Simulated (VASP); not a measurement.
A run of VASP 6.6.1 is set up as follows.

Contents of INCAR:

```
SYSTEM = TaAl2
PREC = Accurate
ENCUT = 520
EDIFF = 1E-6
ISMEAR = 0
SIGMA = 0.1
LREAL = .FALSE.
LASPH = .TRUE.
NELM = 60
ALGO = Fast
ISIF = 2
LWAVE = .FALSE.
LCHARG = .FALSE.
GGA = PE
NBANDS = 16
```

Contents of KPOINTS:

```
regular mesh
0
G
  6 6 6
  0 0 0
```

Contents of POSCAR:

```
TaAl2
1.0
    3.5879692871      0.0000000000      0.0000000000
   -1.7939846435      3.1072725506      0.0000000000
    0.0000000000      0.0000000000      3.8428758637
Ta Al
1 2
Direct
    0.0000000000      0.0000000000      0.0000000000
    0.3333333333      0.6666666667      0.5000000000
    0.6666666667      0.3333333333      0.5000000000
```

Potentials or basis: VASP PAW PBE potentials, release 64 (Ta_pv, Al).

Launch:

```sh
$ cat potpaw_PBE.64/Ta_pv/POTCAR potpaw_PBE.64/Al/POTCAR > POTCAR
$ mpirun -np 1 vasp_std > vasp.out
```

Q: Estimate the pressure.

A: 42.0 GPa.

Q: Estimate the band gap on the k mesh.

A: None (metal or under the smearing width).

Stress tensor (GPa, compression positive):
```
 69.47   0.00   0.00
  0.00  69.47   0.00
  0.00   0.00 -12.82
```

Caveat: the pressure on the cell as given is tens of GPa. The run has no spin-orbit coupling, so splittings on Ta are missing.

The PBE single point behind this (3 atoms in its input) took 30 s of wall time on one MPI rank of Intel Xeon Platinum 8175M (Skylake/Cascade Lake). The host was shared with other jobs.
